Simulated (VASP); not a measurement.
# Si (P6_3/mmc) in VASP: notebook

The runs below take Si through single point, with PBE.

Program: VASP 6.6.1. These are calculated values, not measurements. Logs are shortened: lines on timing, memory, paths and dates and some standing lists are left out, and cuts for length are marked.

## (1) Starting point

Symmetry: P6_3/mmc, No. 194, hexagonal system. Conventional cell: a = 2.444 Å, b = 2.444 Å, c = 4.152 Å, α = 90.00°, β = 90.00°, γ = 120.00°. Around Si (site symmetry -6m2) lie 12 Si at 2.44 to 2.51 Å.

This isn't the form of Si at room conditions, which is diamond.

## (2) Single point, PBE

INCAR

```
SYSTEM = Si
  PREC = Accurate
  ENCUT = 520
  EDIFF = 1E-6
  ISMEAR = 0
  SIGMA = 0.25
  LREAL = .False.
  LASPH = .True.
  NELM = 60
  ALGO = Normal
  ISIF = 2
  LWAVE = .False.
  LCHARG = .False.
  GGA = PE
  NBANDS = 11
```

KPOINTS

```
regular mesh
0
Gamma
  13 13 7
  0 0 0
```

POSCAR

```
Si
1.0
    2.4440000000      0.0000000000      0.0000000000
   -1.2220000000      2.1165660000      0.0000000000
    0.0000000000      0.0000000000      4.1520000000
Si
2
Direct
    0.3333333333      0.6666666667      0.2500000000
    0.6666666667      0.3333333333      0.7500000000
```

Potentials or basis: VASP PAW PBE potentials, release 64 (Si).

On the command line:

```
> cat potpaw_PBE.64/Si/POTCAR > POTCAR
> mpirun -np 1 vasp_std > vasp.out
```

OUTCAR:

```text
SYSTEM = Si
   PREC = Accurate
   ENCUT = 520
   EDIFF = 1E-6
   ISMEAR = 0
   LREAL = .False.
   LASPH = .True.
   NELM = 60
   ISIF = 2
   GGA = PE

 ion  position               nearest neighbor table
   1  0.333  0.667  0.250-   2 2.51   2 2.51   2 2.51   2 2.51   2 2.51   2 2.51
   2  0.667  0.333  0.750-   1 2.51   1 2.51   1 2.51   1 2.51   1 2.51   1 2.51

  LATTYP: Found a hexagonal cell.
 ALAT       =     2.4440000000
 C/A-ratio  =     1.6988543372

  Lattice vectors:

 A1 = (   2.4440000000,   0.0000000000,   0.0000000000)
 A2 = (  -1.2220000000,   2.1165660000,   0.0000000000)
 A3 = (   0.0000000000,   0.0000000000,   4.1520000000)

Analysis of symmetry for initial positions (statically):
=====================================================================
 Subroutine PRICEL returns:
 Original cell was already a primitive cell.

 Routine SETGRP: Setting up the symmetry group for a
 hexagonal supercell.

 Subroutine GETGRP returns: Found 24 space group operations
 (whereof 12 operations were pure point group operations)
 out of a pool of 24 trial point group operations.

The static configuration has the point symmetry D_3d.
 The point group associated with its full space group is D_6h.

Analysis of symmetry for dynamics (positions and initial velocities):
=====================================================================
 Subroutine PRICEL returns:
 Original cell was already a primitive cell.

 Routine SETGRP: Setting up the symmetry group for a
 hexagonal supercell.

 Subroutine GETGRP returns: Found 24 space group operations
 (whereof 12 operations were pure point group operations)
 out of a pool of 24 trial point group operations.

The dynamic configuration has the point symmetry D_3d.
 The point group associated with its full space group is D_6h.

 Subroutine INISYM returns: Found 24 space group operations
 (whereof 12 operations are pure point group operations),
 and found     1 'primitive' translations

----------------------------------------------------------------------------------------

                                     Primitive cell

  volume of cell :      21.4778

  direct lattice vectors                    reciprocal lattice vectors
     2.444000000  0.000000000  0.000000000     0.409165303  0.236231707  0.000000000
    -1.222000000  2.116566000  0.000000000     0.000000000  0.472463415  0.000000000
     0.000000000  0.000000000  4.152000000     0.000000000  0.000000000  0.240847784
[... 92 lines left out ...]
   POTIM  = 0.5000    time-step for ionic-motion
   TEBEG  =    0.0;   TEEND  =   0.0 temperature during run
   PSTRESS=    0.0 pullay stress
   NELECT =       8.0000    total number of electrons
   NUPDOWN=      -1.0000    fix difference up-down
   EMIN   =  10.00;   EMAX   =-10.00  energy-range for DOS
   EFERMI =   0.00;   METHOD = LEGACY
   ISMEAR =     0;   SIGMA  =   0.25  broadening in eV -4-tet -1-fermi 0-gaus
   EFERMI_NEDOS =   21; number of points for ismear=-14 and -15
   IALGO  =     38    algorithm
   IMIX   =      4    mixing-type and parameters
     AMIX     =   0.40;   BMIX     =  1.00
     AMIX_MAG =   1.60;   BMIX_MAG =  1.00
  volume/ion in A,a.u.               =      10.74        72.47
  Fermi-wavevector in a.u.,A,eV,Ry     =   1.177899  2.225906 18.877348  1.387446
  Thomas-Fermi vector in A             =   2.314237
   LORBIT       =      0    0 simple, 1 ext, 2 COOP (PROOUT), +10 PAW based schemes
   GGA     = PE    functional components
   LHFCALC =     F    Hartree Fock is set to
   AEXX    =    0.0000 exact exchange contribution
   IVDW    =     0    specifies the selected vdW correction
   LEPSILON=     F    determine dielectric tensor
   LRPA    =     F    only Hartree local field effects (RPA)
 non-spin polarized calculation
 Gauss-broadening in eV      SIGMA  =   0.25
  energy-cutoff  :      520.00
  volume of cell :       21.48
 maximum number of plane-waves:       598
   NGX =  9   NGY =  9   NGZ = 15

 number of electron       8.0000001 magnetization

 Free energy of the ion-electron system (eV)
  ---------------------------------------------------
  ext. energy  EPLUGINS =         0.00000000
  ---------------------------------------------------
  free energy    TOTEN  =        -8.99050598 eV

  energy without entropy =       -8.96914584  energy(sigma->0) =       -8.97982591

 E-fermi :  14.5565     XC(G=0): -12.4400

 val. band max:       14.5321789413   @ k =   0.3077   0.1538   0.2857
 cond. band min:      14.5772365141   @ k =   0.2308   0.2308   0.4286
 fundamental gap:      0.0450575728
 Fermi energy:        14.5565390766

 k-point     1 :       0.0000    0.0000    0.0000
  band No.  band energies     occupation
      1      -2.9077      2.00000
      2       5.3094      2.00000
      3       5.3465      2.00000
      4      26.0479      0.00000
      5      26.0479      0.00000
      6      26.3969      0.00000
      7      26.4333      0.00000
      8      26.4333      0.00000
      9      28.5657      0.00000
     10      30.8717      0.00000
     11      31.9322      0.00000
[... 309 lines left out ...]
 k-point    24 :       0.1538    0.0000    0.1429
  band No.  band energies     occupation
      1      -1.9709      2.00000
      2       3.9157      2.00000
      3       8.4902      2.00000
      4      19.2944      0.00000
      5      22.8360      0.00000
      6      23.8610      0.00000
      7      24.3402      0.00000
      8      26.3412      0.00000
      9      27.7786      0.00000
     10      28.6572      0.00000
     11      31.1187      0.00000

 [... further k-points ...]

------------------------ aborting loop because EDIFF is reached ----------------------------------------

  FORCE on cell =-STRESS in cart. coord.  units (eV):
  Direction    XX          YY          ZZ          XY          YZ          ZX
  --------------------------------------------------------------------------------------
  -------------------------------------------------------------------------------------
  Total        6.5868028      6.5868023      6.6496187     -0.0000000     -0.0000000      0.0000000
  in kB      491.3544394    491.3543991    496.0403041     -0.0000000     -0.0000000      0.0000000
  external PRESSURE =     492.9163809 kB  Pullay stress =       0.0000000 kB

 VOLUME and BASIS-vectors are now :
 -----------------------------------------------------------------------------
  energy-cutoff  :      520.00
  volume of cell :       21.48
      direct lattice vectors                 reciprocal lattice vectors
     2.444000000  0.000000000  0.000000000     0.409165303  0.236231707  0.000000000
    -1.222000000  2.116566000  0.000000000     0.000000000  0.472463415  0.000000000
     0.000000000  0.000000000  4.152000000     0.000000000  0.000000000  0.240847784

 POSITION                                       TOTAL-FORCE (eV/Angst)
 -----------------------------------------------------------------------------------
     -0.00000      1.41104      1.03800         0.000000      0.000000      0.000000
      1.22200      0.70552      3.11400        -0.000000     -0.000000      0.000000
 -----------------------------------------------------------------------------------
    total drift:                                0.000000     -0.000000     -0.000000

  FREE ENERGIE OF THE ION-ELECTRON SYSTEM (eV)
  ---------------------------------------------------
  free  energy   TOTEN  =        -8.9905059802 eV

  energy  without entropy=       -8.9691458396  energy(sigma->0) =       -8.97982591
```

stdout:

```text
POSCAR found type information on POSCAR Si
 POSCAR found :  1 types and       2 ions
 scaLAPACK will be used
 LDA part: xc-table for (Slater+PW92), standard interpolation
 POSCAR, INCAR and KPOINTS ok, starting setup
 FFT: planning ... GRIDC
 FFT: planning ... GRID_SOFT
 FFT: planning ... GRID
 WAVECAR not read
 entering main loop
```

Run time: 20 s. Hardware: 1 thread of Intel Xeon 6975P-C, shared host; peak memory 0.13 GiB.

What came out:

| Property | Result |
| --- | --- |
| Free energy | -8.9905 eV |
| Pressure | 49.3 GPa |
| Band gap on the k mesh | none (metal or under the smearing width) |

Stress tensor (GPa, compression positive):
```
49.14  0.00  0.00
 0.00 49.14  0.00
 0.00  0.00 49.60
```

Caveat: the pressure on the cell as given is tens of GPa.

## (3) Single point, PBE

INCAR

```
  PREC = Accurate
  ENCUT = 520
  EDIFF = 1E-7
  ISMEAR = 0
  SIGMA = 0.15
  LREAL = False
  LASPH = True
  NELM = 60
  ALGO = Normal
  ISIF = 2
  LWAVE = False
  LCHARG = False
  GGA = PE
  NBANDS = 11
```

KPOINTS

```
regular mesh
0
Gamma
  13 13 7
```

POSCAR is that of step 2.

Potentials or basis: VASP PAW PBE potentials, release 64 (Si).

On the command line:

```
> cat potpaw_PBE.64/Si/POTCAR > POTCAR
> mpirun -np 1 vasp_std > vasp.out
```

It took 23 s on 1 thread of Intel Xeon 6975P-C, shared host; peak memory 0.13 GiB.

Results (log left out):

| Quantity | Value |
| --- | --- |
| Free energy | -8.9836 eV |
| Pressure | 49.3 GPa |
| Band gap on the k mesh | none (metal or under the smearing width) |

Stress tensor (GPa, compression positive):
```
49.51  0.00  0.00
 0.00 49.51  0.00
 0.00  0.00 48.94
```

Levels at points of the mesh, in eV from the Fermi level:
```csv
k point,band 1,band 2,band 3,band 4,band 5,band 6,band 7,band 8,band 9
"(0.00, 0.00, 0.00)",-17.47,-9.25,-9.21,11.49,11.49,11.84,11.87,11.87,14.01
```

Caveat: the pressure on the cell as given is tens of GPa.

## (4) Single point, PBE

INCAR

```
SYSTEM = Si
PREC = Accurate
ENCUT = 520
EDIFF = 1E-7
ISMEAR = 0
SIGMA = 0.1
LREAL = .False.
LASPH = .True.
NELM = 100
ALGO = Normal
ISIF = 2
LWAVE = .False.
LCHARG = .False.
GGA = PE
NBANDS = 11
```

KPOINTS

```
regular mesh
0
Gamma
  13 13 7
  0 0 0
```

POSCAR is that of step 3.

On the command line:

```
> cat potpaw_PBE.64/Si/POTCAR > POTCAR
> mpirun -np 1 vasp_std > vasp.out
```

It took 23 s on 1 thread of Intel Xeon 6975P-C, shared host; peak memory 0.13 GiB.

Results (log left out):

* Free energy: -8.9813 eV
* Pressure: 49.3 GPa
* Band gap on the k mesh: none (metal or under the smearing width)

Stress tensor (GPa, compression positive):
```
49.85  0.00  0.00
 0.00 49.85  0.00
 0.00  0.00 48.26
```

Levels at points of the mesh, in eV from the Fermi level:
```csv
k point,band 1,band 2,band 3,band 4,band 5,band 6,band 7,band 8
"(0.00, 0.00, 0.00)",-17.47,-9.25,-9.21,11.49,11.49,11.84,11.87,11.87
```

Caveat: the pressure on the cell as given is tens of GPa.

## (5) Single point, PBE

INCAR

```
SYSTEM = Si
ALGO = Normal ; EDIFF = 1E-6
ENCUT = 520 ; GGA = PE
ISIF = 2 ; ISMEAR = 0
LASPH = .TRUE. ; LCHARG = .FALSE.
LREAL = .FALSE. ; LWAVE = .FALSE.
NBANDS = 11 ; NELM = 80
PREC = Accurate ; SIGMA = 0.05
```

KPOINTS

```
k-points
0
G
  13 13 7
  0 0 0
```

POSCAR is that of step 4.

On the command line:

```
> cat potpaw_PBE.64/Si/POTCAR > POTCAR
> mpirun -np 1 vasp_std > vasp.out
```

It took 18 s on 1 thread of Intel Xeon 6975P-C, shared host; peak memory 0.13 GiB.

Results (log left out):

```
Free energy            : -8.9800 eV
Pressure               : 49.3 GPa
Band gap on the k mesh : none (metal or under the smearing width)
```

Stress tensor (GPa, compression positive):
```
50.22  0.00  0.00
 0.00 50.22  0.00
 0.00  0.00 47.39
```

Levels at points of the mesh, in eV from the Fermi level:
```tsv
k point	band 1	band 2	band 3	band 4	band 5	band 6	band 7	band 8	band 9
(0.00, 0.00, 0.00)	-17.46	-9.24	-9.21	11.50	11.50	11.84	11.88	11.88	14.01
```

Caveat: the pressure on the cell as given is tens of GPa.

## (6) Single point, PBE

INCAR

```
SYSTEM = Si
PREC = Accurate ; ENCUT = 520
EDIFF = 1E-7 ; ISMEAR = 0
SIGMA = 0.025 ; LREAL = .False.
LASPH = .True. ; NELM = 100
ALGO = Normal ; ISIF = 2
LWAVE = .False. ; LCHARG = .True.
GGA = PE ; LELF = .True.
LVHAR = .True. ; NBANDS = 11
```

KPOINTS

```
Automatic mesh
0
Gamma
  13 13 7
  0 0 0
```

POSCAR is that of step 5.

Potentials or basis: VASP PAW PBE potentials, release 64 (Si).

On the command line:

```
> cat potpaw_PBE.64/Si/POTCAR > POTCAR
> mpirun -np 1 vasp_std > vasp.out
```

It took 22 s on 1 thread of Intel Xeon 6975P-C, shared host; peak memory 0.13 GiB.

The run converged. Its results:

```
Free energy            : -8.9797 eV
Pressure               : 49.2 GPa
Band gap on the k mesh : none (metal or under the smearing width)
```

Stress tensor (GPa, compression positive):
```
50.11  0.00  0.00
 0.00 50.11  0.00
 0.00  0.00 47.38
```

Levels at points of the mesh, in eV from the Fermi level:
```
           k point  band 1  band 2  band 3  band 4  band 5  band 6  band 7  band 8  band 9
(0.00, 0.00, 0.00)  -17.45   -9.24   -9.20   11.50   11.50   11.85   11.89   11.89   14.02
```

Caveat: the pressure on the cell as given is tens of GPa.

## (7) The runs side by side

```csv
smearing,gap on the mesh (eV),pressure (GPa)
gaussian 0.25 eV,none,49.3
gaussian 0.15 eV,none,49.3
gaussian 0.1 eV,none,49.3
gaussian 0.05 eV,none,49.3
gaussian 0.025 eV,none,49.2
```

Alike in all rows: task single point; level PBE; potentials or basis VASP PAW PBE potentials, release 64 (Si); no spin polarisation; cell as given; k mesh 13 × 13 × 7; cutoff (eV) 520.

Every run on the cell as given and a fine mesh finds a metal.

Caveats: the pressure on the cell as given is tens of GPa.

Total energies depend on the potentials used, so only differences within one code and one set of settings carry meaning.
